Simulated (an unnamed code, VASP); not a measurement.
# TiO2 (Rutile) in two plane-wave programs, part 2 of 3

Aim: how closely do two programs agree when they are given the same cell, functional and k mesh?

VASP 6.6.1 and the unnamed code.

So far: Set-up; VASP: band structure, PBE; the unnamed code: band structure, PBE.

## Step 4: Differences

Known differences besides the PAW data sets themselves: the cutoff is 420 eV in the unnamed code and 460 eV in VASP. Total energies have different zeros and are not compared.

Both answers:

```
                     quantity  unnamed  VASP  difference
               pressure (GPa)    5.39   4.98       +0.40
gap over the path points (eV)   1.898  1.871      +0.026
```

Forces (eV/Å; atoms numbered as in POSCAR):

```
atom        unnamed x, y, z           VASP x, y, z
 Ti1    0.000, 0.000, 0.000    0.000, 0.000, 0.000
 Ti2    0.000, 0.000, 0.000    0.000, 0.000, 0.000
  O3   -0.070, 0.070, 0.000   -0.089, 0.089, 0.000
  O4    0.070, 0.070, 0.000    0.089, 0.089, 0.000
  O5   0.070, -0.070, 0.000   0.089, -0.089, 0.000
  O6  -0.070, -0.070, 0.000  -0.089, -0.089, 0.000
```

Levels at points of the path, from each program's valence-band top (eV; 4 filled, then empty):

```
k (reciprocal lattice)                                 unnamed                                    VASP
     0.000 0.000 0.000   -0.70 -0.44 -0.44 0.00 1.90 2.21 2.43   -0.70 -0.44 -0.44 0.00 1.87 2.18 2.41
     0.000 0.143 0.000  -0.83 -0.81 -0.61 -0.07 2.01 2.36 2.58  -0.84 -0.82 -0.62 -0.07 1.99 2.33 2.56
     0.000 0.286 0.000  -1.66 -1.14 -0.86 -0.30 2.26 2.57 2.80  -1.67 -1.15 -0.86 -0.30 2.24 2.55 2.78
     0.000 0.500 0.000  -1.64 -1.64 -0.74 -0.74 2.57 2.57 3.04  -1.64 -1.64 -0.74 -0.74 2.55 2.55 3.02
     0.071 0.500 0.000  -1.62 -1.62 -0.78 -0.78 2.55 2.55 3.01  -1.62 -1.62 -0.78 -0.78 2.52 2.52 2.99
     0.286 0.500 0.000  -1.43 -1.43 -1.14 -1.14 2.23 2.23 2.73  -1.44 -1.44 -1.14 -1.14 2.21 2.21 2.71
     0.429 0.500 0.000  -1.32 -1.32 -1.08 -1.08 1.98 1.98 2.57  -1.32 -1.32 -1.09 -1.09 1.96 1.96 2.54
     0.429 0.429 0.000  -1.38 -1.29 -1.27 -0.96 1.95 2.09 2.54  -1.38 -1.30 -1.28 -0.97 1.92 2.06 2.52
     0.286 0.286 0.000  -1.75 -1.27 -1.19 -0.52 1.97 2.53 2.57  -1.75 -1.27 -1.19 -0.52 1.94 2.51 2.55
     0.071 0.071 0.000  -0.76 -0.66 -0.51 -0.03 1.94 2.30 2.51  -0.77 -0.66 -0.52 -0.03 1.91 2.27 2.49
```

The forces differ by 13 meV/Å r.m.s., which is 21.6 % of the r.m.s. force of 0.06 eV/Å (both taken over all components). Among the levels compared (up to four filled and three empty ones at each point), filled levels agree within 7 meV and empty ones within 26 meV. The unnamed code's pressure holds a Pulay correction of 0.74 GPa; VASP's holds none.

## Step 5: Looking for the cause

The difference is large enough to ask for its cause, so further runs change the set-up of one program at a time, as the table lists.

```
                                        run  r.m.s. force difference (meV/Å)
                                   as above                               13
         unnamed's all-electron LAPW method                               13
   unnamed's larger PAW set (cutoff 910 eV)                               13
norm-conserving potentials (cutoff 1240 eV)                               14
```

Wall times of the further runs, in the table's order: the unnamed code 24 s, the unnamed code 5.4 s and the unnamed code 6.3 s, on 4 threads of Intel Xeon Platinum 8375C at 2.90GHz (Ice Lake), shared host.

## Step 6: unnamed code: band structure, r2SCAN

The same path points are solved in both programs, so levels can be compared one by one.

input.yaml reads:

```yaml
crystal:
  lattice:
    - [4.5922, 0.0, 0.0]
    - [0.0, 4.5922, 0.0]
    - [0.0, 0.0, 2.9574]
  atoms:
    - { symbol: Ti, position: [0.5, 0.5, 0.5] }
    - { symbol: Ti, position: [0.0, 0.0, 0.0] }
    - { symbol: O, position: [0.80496, 0.19504, 0.5] }
    - { symbol: O, position: [0.69504, 0.69504, 0.0] }
    - { symbol: O, position: [0.19504, 0.80496, 0.5] }
    - { symbol: O, position: [0.30496, 0.30496, 0.0] }
hamiltonian:
  xc: r2scan
  pseudopotentials: { kind: paw }
kpoints:
  mp_grid: { grid: [6, 6, 8] }
  band_path:
    path:
      - [0.0, 0.0, 0.0]
      - [0.0, 0.14286, 0.0]
      - [0.0, 0.28571, 0.0]
      - [0.0, 0.5, 0.0]
      - [0.07143, 0.5, 0.0]
      - [0.28571, 0.5, 0.0]
      - [0.42857, 0.5, 0.0]
      - [0.42857, 0.42857, 0.0]
      - [0.28571, 0.28571, 0.0]
      - [0.07143, 0.07143, 0.0]
      - [0.0, 0.0, 0.0]
      - [0.0, 0.0, 0.14286]
      - [0.0, 0.0, 0.35714]
      - [0.0, 0.0, 0.5]
      - [0.0, 0.14286, 0.5]
      - [0.0, 0.28571, 0.5]
      - [0.0, 0.5, 0.5]
      - [0.07143, 0.5, 0.5]
      - [0.28571, 0.5, 0.5]
      - [0.42857, 0.5, 0.5]
      - [0.5, 0.5, 0.5]
      - [0.28571, 0.28571, 0.5]
      - [0.14286, 0.14286, 0.5]
      - [0.0, 0.5, 0.0]
      - [0.0, 0.5, 0.14286]
      - [0.0, 0.5, 0.35714]
      - [0.0, 0.5, 0.5]
      - [0.5, 0.5, 0.14286]
      - [0.5, 0.5, 0.28571]
      - [0.5, 0.5, 0.5]
    npoints: 1
scf:
  occupations: { method: gaussian, width: 0.03 }
  n_extra_bands: 9
output:
  forces: true
  stress: true
  eigenvalues: true
```

The run is started by

```console
$ dft run input.yaml --threads 4 --pin off --max-ram 9216MiB --backend cpu --events-out ev --progress --plain --runs-dir out
```

Numbers of over 12 decimals in the logs are rounded to 6 here.

What it wrote:

```text
[...]
Crystal: 6 atoms, lattice volume = 62.367 Å³
Basis set: ecut = 500 eV, 1559 PW (Γ), exchange–correlation on 144×144×96 points (64 copies of the dense FFT grid, shifted against one another)
Bands: 33, of which v1, the nominal top of the filled ones, is band 24 counted from 1 (23 counted from 0)
Symmetry: 16 space group operations
[...]
k-points: 50 of 288
[...]
k-point 0: bands = [... 20 lower, 8.0693, 8.3474, 8.3474, 8.8194, 11.0508, 11.3865, 11.5845, 11.6793, ... 5 higher]
  k-point 1: bands = [... 20 lower, 7.4531, 8.0455, 8.0455, 8.7319, 11.4147, 11.4884, 11.5187, 11.8711, ... 5 higher]
  k-point 2: bands = [... 20 lower, 6.9793, 7.3162, 7.3162, 8.3340, 11.4058, 11.7445, 12.0226, 12.3033, ... 5 higher]
  k-point 49: bands = [... 20 lower, 7.5094, 7.5094, 8.1141, 8.1141, 11.7621, 11.7621, 12.4075, 12.4075, ... 5 higher]
[key lines of the parts left out:]
SCF converged after 8 iterations
Free energy (F): -7292.577507 eV
Fermi energy:    9.935117 eV
P = ⅓ Tr σ = 0.2005 GPa (2.005 kbar)
```

It took 3.1 s on 4 threads of Intel Xeon Platinum 8375C at 2.90GHz (Ice Lake), shared host; peak memory 0.6 GiB.

## Step 7: VASP: band structure, r2SCAN

The same cell, functional, mesh and smearing now go to VASP, with its own data sets and cutoff.

INCAR reads:

```
SYSTEM = TiO2
PREC = Accurate
ENCUT = 460
EDIFF = 1E-06
NELM = 100
ISMEAR = 0
SIGMA = 0.03
LREAL = .FALSE.
ALGO = Normal
METAGGA = R2SCAN
LASPH = .TRUE.
NBANDS = 40
LORBIT = 11
LWAVE = .FALSE.
LCHARG = .FALSE.
KPAR = 8
```

POSCAR reads:

```
TiO2
1.0
    4.5922000000      0.0000000000      0.0000000000
    0.0000000000      4.5922000000      0.0000000000
    0.0000000000      0.0000000000      2.9574000000
Ti O
2 4
Direct
    0.5000000000      0.5000000000      0.5000000000
    0.0000000000      0.0000000000      0.0000000000
    0.8049600000      0.1950400000      0.5000000000
    0.6950400000      0.6950400000      0.0000000000
    0.1950400000      0.8049600000      0.5000000000
    0.3049600000      0.3049600000      0.0000000000
```

KPOINTS reads:

```
Automatic mesh
0
Gamma
6 6 8
0 0 0
```

KPOINTS_OPT reads:

```
Line mode
8
Line-mode
Reciprocal
  0.00000000   0.00000000   0.00000000 GAMMA
  0.00000000   0.50000000   0.00000000 X

  0.00000000   0.50000000   0.00000000 X
  0.50000000   0.50000000   0.00000000 M

  0.50000000   0.50000000   0.00000000 M
  0.00000000   0.00000000   0.00000000 GAMMA

  0.00000000   0.00000000   0.00000000 GAMMA
  0.00000000   0.00000000   0.50000000 Z

  0.00000000   0.00000000   0.50000000 Z
  0.00000000   0.50000000   0.50000000 R

  0.00000000   0.50000000   0.50000000 R
  0.50000000   0.50000000   0.50000000 A

  0.50000000   0.50000000   0.50000000 A
  0.00000000   0.00000000   0.50000000 Z

  0.00000000   0.50000000   0.00000000 X
  0.00000000   0.50000000   0.50000000 R

  0.50000000   0.50000000   0.00000000 M
  0.50000000   0.50000000   0.50000000 A
```

The projector-augmented-wave data sets are Ti_sv and O (PBE family, release 64).

The run is started by

```console
$ mpirun -np 8 vasp_std
```

What it wrote:

```text
[banner, memory and clock lines left out]
running    8 mpi-ranks, on    1 nodes
[...]
[... a notice as in an earlier step ...]

|                                                                             |
|               ----> ADVICE to this user running VASP <----                  |
|                                                                             |
|     You enforced a specific xc type in the INCAR file but a different       |
|     [... a line on the potential file left out ...]
|     I HOPE YOU KNOW WHAT YOU ARE DOING!                                     |
|                                                                             |

 LDA part: xc-table for (None), standard interpolation
 POSCAR, INCAR and KPOINTS ok, starting setup
[...]
entering main loop
       N       E                     dE             d eps       ncg     rms          rms(c)
DAV:   1     0.581997580475E+03    0.58200E+03   -0.21727E+04  4008   0.134E+03
DAV:   2    -0.215884002098E+02   -0.60359E+03   -0.54974E+03  4224   0.433E+02
[...]
DAV:  15    -0.698041249477E+02    0.77029E-05   -0.56563E-06  5256   0.281E-02    0.815E-03
DAV:  16    -0.698041252892E+02   -0.34144E-06   -0.24353E-06  3880   0.142E-02
   1 F= -.69804125E+02 E0= -.69804125E+02  d E =-.166131E-31
 Start KPOINTS_OPT (optional k-point list driver)
k-point batch [1-50\72]
       N       E                     dE             ncg
DAV:   1    -0.439300839936E+03   -0.55885E+05     4000
DAV:   2    -0.285604633588E+05   -0.28121E+05     4232
DAV:   3    -0.320007973263E+05   -0.34403E+04     5304
DAV:   4    -0.322224580546E+05   -0.22166E+03     5744
[...]
DAV:   8    -0.322293256355E+05   -0.13108E-03     4128
DAV:   9    -0.322293256411E+05   -0.55603E-05     2848
DAV:  10    -0.322293256415E+05   -0.45417E-06     2768
k-point batch [51-72\72]
       N       E                     dE             ncg
DAV:   1     0.395932006771E+05   -0.33280E+05     1760
DAV:   2     0.271996639116E+05   -0.12394E+05     1872
DAV:   3     0.256673684420E+05   -0.15323E+04     2280
DAV:   4     0.255647127419E+05   -0.10266E+03     2624
DAV:   5     0.255612517134E+05   -0.34610E+01     2040
DAV:   6     0.255611876249E+05   -0.64089E-01     2432
DAV:   7     0.255611866397E+05   -0.98520E-03     2056
DAV:   8     0.255611866287E+05   -0.10991E-04     1824
DAV:   9     0.255611866285E+05   -0.21171E-06     1184
```

Parts of OUTCAR (step 7):

```text
  Total        0.1650099      0.1650099      0.2148299      0.0000000      0.0000000      0.0000000
  in kB        4.2390533      4.2390533      5.5189139      0.0000000      0.0000000      0.0000000
  external PRESSURE =       4.6656735 kB  Pullay stress =       0.0000000 kB

 POSITION                                       TOTAL-FORCE (eV/Angst)
 -----------------------------------------------------------------------------------
      2.29610      2.29610      1.47870        -0.000000      0.000000     -0.000000
      0.00000      0.00000      0.00000        -0.000000      0.000000     -0.000000
      3.69654      0.89566      1.47870        -0.059484      0.059484     -0.000000
      3.19176      3.19176      0.00000         0.059484      0.059484     -0.000000
      0.89566      3.69654      1.47870         0.059484     -0.059484     -0.000000
      1.40044      1.40044      0.00000        -0.059484     -0.059484      0.000000
 -----------------------------------------------------------------------------------
    total drift:                                0.000000     -0.000000     -0.000000

  FREE ENERGIE OF THE ION-ELECTRON SYSTEM (eV)
  ---------------------------------------------------
  free  energy   TOTEN  =       -69.8041252892 eV

  energy  without entropy=      -69.8041252892  energy(sigma->0) =      -69.80412529

[... 2 parts as in an earlier step ...]

[... 1 further part left out ...]
[key lines of the parts left out:]
E-fermi :   4.7904
```

The run ends at a pressure of 0.47 GPa, with forces up to 0.084 eV/Å.

## Step 8: Side by side

What differs besides the data sets and the points named for the pairs above, as far as they apply: VASP keeps PBE cores, the unnamed code makes them for the functional; the cutoff is 500 eV in the unnamed code and 460 eV in VASP. Total energies have different zeros and are not compared.

The two programs side by side:

```
                     quantity  unnamed  VASP  difference
               pressure (GPa)    0.20   0.47       -0.27
gap over the path points (eV)   2.231  2.241      -0.009
```

Forces (eV/Å; atoms numbered as in POSCAR):

```
atom        unnamed x, y, z           VASP x, y, z
 Ti1    0.000, 0.000, 0.000    0.000, 0.000, 0.000
 Ti2    0.000, 0.000, 0.000    0.000, 0.000, 0.000
  O3   -0.036, 0.036, 0.000   -0.059, 0.059, 0.000
  O4    0.036, 0.036, 0.000    0.059, 0.059, 0.000
  O5   0.036, -0.036, 0.000   0.059, -0.059, 0.000
  O6  -0.036, -0.036, 0.000  -0.059, -0.059, 0.000
```

Levels at points of the path, from each program's valence-band top (eV; 4 filled, then empty):

```
k (reciprocal lattice)                                 unnamed                                    VASP
     0.000 0.000 0.000   -0.75 -0.47 -0.47 0.00 2.23 2.57 2.77   -0.77 -0.48 -0.48 0.00 2.24 2.58 2.79
     0.000 0.143 0.000  -0.88 -0.84 -0.65 -0.07 2.35 2.72 2.91  -0.90 -0.85 -0.66 -0.08 2.35 2.73 2.94
     0.000 0.286 0.000  -1.70 -1.19 -0.89 -0.31 2.60 2.93 3.14  -1.71 -1.21 -0.90 -0.31 2.61 2.95 3.17
     0.000 0.500 0.000  -1.69 -1.69 -0.77 -0.77 2.92 2.92 3.38  -1.71 -1.71 -0.77 -0.77 2.94 2.94 3.41
     0.071 0.500 0.000  -1.68 -1.68 -0.81 -0.81 2.90 2.90 3.35  -1.69 -1.69 -0.81 -0.81 2.91 2.91 3.38
     0.286 0.500 0.000  -1.50 -1.50 -1.17 -1.17 2.57 2.57 3.07  -1.51 -1.51 -1.18 -1.18 2.58 2.58 3.09
     0.429 0.500 0.000  -1.39 -1.39 -1.13 -1.13 2.32 2.32 2.90  -1.41 -1.41 -1.15 -1.15 2.32 2.32 2.93
     0.429 0.429 0.000  -1.45 -1.36 -1.32 -1.01 2.28 2.42 2.88  -1.46 -1.38 -1.34 -1.02 2.29 2.43 2.90
     0.286 0.286 0.000  -1.81 -1.29 -1.25 -0.54 2.31 2.87 2.92  -1.83 -1.30 -1.26 -0.55 2.31 2.90 2.93
     0.071 0.071 0.000  -0.81 -0.69 -0.54 -0.03 2.27 2.66 2.84  -0.83 -0.70 -0.55 -0.03 2.28 2.67 2.87
```

The forces differ by 16 meV/Å r.m.s., which is 39.6 % of the r.m.s. force of 0.04 eV/Å (both taken over all components). Among the levels compared (up to four filled and three empty ones at each point), filled levels agree within 19 meV and empty ones within 32 meV. The unnamed code's pressure holds a Pulay correction of 0.11 GPa; VASP's holds none.

## Step 9: Looking for the cause

The difference is large enough to ask for its cause, so further runs change the set-up of one program at a time, as the table lists.

```
                                        run  r.m.s. force difference (meV/Å)
                                   as above                               16
         cores kept as stored, as VASP does                               16
         unnamed's all-electron LAPW method                               18
   unnamed's larger PAW set (cutoff 910 eV)                               18
norm-conserving potentials (cutoff 1290 eV)                               19
```

Wall times of the further runs, in the table's order: the unnamed code 3.4 s, the unnamed code 24 s, the unnamed code 7.5 s and the unnamed code 12 s, on 4 threads of Intel Xeon Platinum 8375C at 2.90GHz (Ice Lake), shared host.

## Step 10: VASP: band structure, LDA, DFT+U

Levels along a path test the potential and the projectors away from the mesh points.

INCAR: that of step 7 with these lines changed.

```diff
@@ -9,5 +9,12 @@
 ALGO = Normal
-METAGGA = R2SCAN
+GGA = CA
+NBANDS = 40
+LDAU = .TRUE.
+LDAUTYPE = 2
+LDAUL = 2 -1
+LDAUU = 4 0
+LDAUJ = 0 0
+LDAUPRINT = 1
 LASPH = .TRUE.
-NBANDS = 40
+LMAXMIX = 4
 LORBIT = 11
```

POSCAR is that of step 7.

KPOINTS is that of step 7.

KPOINTS_OPT is that of step 7.

The projector-augmented-wave data sets are Ti_sv and O (LDA family, release 64).

The run is started by

```console
$ mpirun -np 8 vasp_std
```

What it wrote:

```text
[banner, memory and clock lines left out]
running    8 mpi-ranks, on    1 nodes
[...]
[... a notice as in an earlier step ...]

 LDA part: xc-table for (Slater(with rela. corr.)+CA(PZ))
 , standard interpolation
 POSCAR, INCAR and KPOINTS ok, starting setup
[...]
entering main loop
       N       E                     dE             d eps       ncg     rms          rms(c)
DAV:   1     0.586119855190E+03    0.58612E+03   -0.21356E+04  4008   0.130E+03
DAV:   2     0.325470782625E+01   -0.58287E+03   -0.53181E+03  4200   0.421E+02
DAV:   3    -0.680486977500E+02   -0.71303E+02   -0.70109E+02  5296   0.148E+02
DAV:   4    -0.720565390017E+02   -0.40078E+01   -0.39897E+01  5784   0.304E+01
[...]
DAV:  14    -0.533511010516E+02    0.79650E-04   -0.22402E-04  5232   0.116E-01    0.173E-02
DAV:  15    -0.533511014820E+02   -0.43044E-06   -0.19004E-05  4328   0.320E-02    0.714E-03
DAV:  16    -0.533511014516E+02    0.30445E-07   -0.45069E-07  2608   0.482E-03
   1 F= -.53351101E+02 E0= -.53351101E+02  d E =-.513247E-24
 Start KPOINTS_OPT (optional k-point list driver)
k-point batch [1-50\72]
       N       E                     dE             ncg
DAV:   1     0.235934814493E+03   -0.55210E+05     4000
DAV:   2    -0.267193391263E+05   -0.26955E+05     4144
DAV:   3    -0.300303035792E+05   -0.33110E+04     5304
DAV:   4    -0.302481454252E+05   -0.21784E+03     5736
[...]
DAV:   8    -0.302543575715E+05   -0.11229E-03     4312
DAV:   9    -0.302543575773E+05   -0.58331E-05     2816
DAV:  10    -0.302543575777E+05   -0.42861E-06     2848
k-point batch [51-72\72]
       N       E                     dE             ncg
DAV:   1     0.398988760811E+05   -0.32975E+05     1760
DAV:   2     0.279933569294E+05   -0.11906E+05     1856
DAV:   3     0.265299891665E+05   -0.14634E+04     2312
DAV:   4     0.264325277473E+05   -0.97461E+02     2552
DAV:   5     0.264295507232E+05   -0.29770E+01     2104
DAV:   6     0.264295030276E+05   -0.47696E-01     2328
DAV:   7     0.264295024668E+05   -0.56080E-03     2128
DAV:   8     0.264295024567E+05   -0.10143E-04     1824
DAV:   9     0.264295024564E+05   -0.31037E-06     1248
```

Parts of OUTCAR (step 10):

```text
  Total       -0.3897847     -0.3897847      0.6319906      0.0000000      0.0000000      0.0000000
  in kB      -10.0134497    -10.0134497     16.2356457      0.0000000      0.0000000      0.0000000
  external PRESSURE =      -1.2637513 kB  Pullay stress =       0.0000000 kB

 POSITION                                       TOTAL-FORCE (eV/Angst)
 -----------------------------------------------------------------------------------
      2.29610      2.29610      1.47870         0.000000      0.000000     -0.000000
      0.00000      0.00000      0.00000         0.000000      0.000000     -0.000000
      3.69654      0.89566      1.47870        -0.091493      0.091493     -0.000000
      3.19176      3.19176      0.00000         0.091493      0.091493     -0.000000
      0.89566      3.69654      1.47870         0.091493     -0.091493     -0.000000
      1.40044      1.40044      0.00000        -0.091493     -0.091493      0.000000
 -----------------------------------------------------------------------------------
    total drift:                                0.000000     -0.000000     -0.000000

  FREE ENERGIE OF THE ION-ELECTRON SYSTEM (eV)
  ---------------------------------------------------
  free  energy   TOTEN  =       -53.3511014516 eV

  energy  without entropy=      -53.3511014516  energy(sigma->0) =      -53.35110145

[... 2 parts as in an earlier step ...]

[... 1 further part left out ...]
[key lines of the parts left out:]
E-fermi :   5.0763
```

The run ends at a pressure of -0.13 GPa, with forces up to 0.13 eV/Å.

[end of part 2 of 3]

[Lines on the potential files, build, host, timing and source positions are cut from VASP's logs without a mark.]

[Logs are printed without paths, hosts, clocks, repeated set-up lines and the standing remarks that a program may print on its own settings, such as how far it seeks lower states.]

[Hosts, paths, dates, database ids (printed as entryN), source tags and the programs' standing remarks are cut or masked in the printed files.]
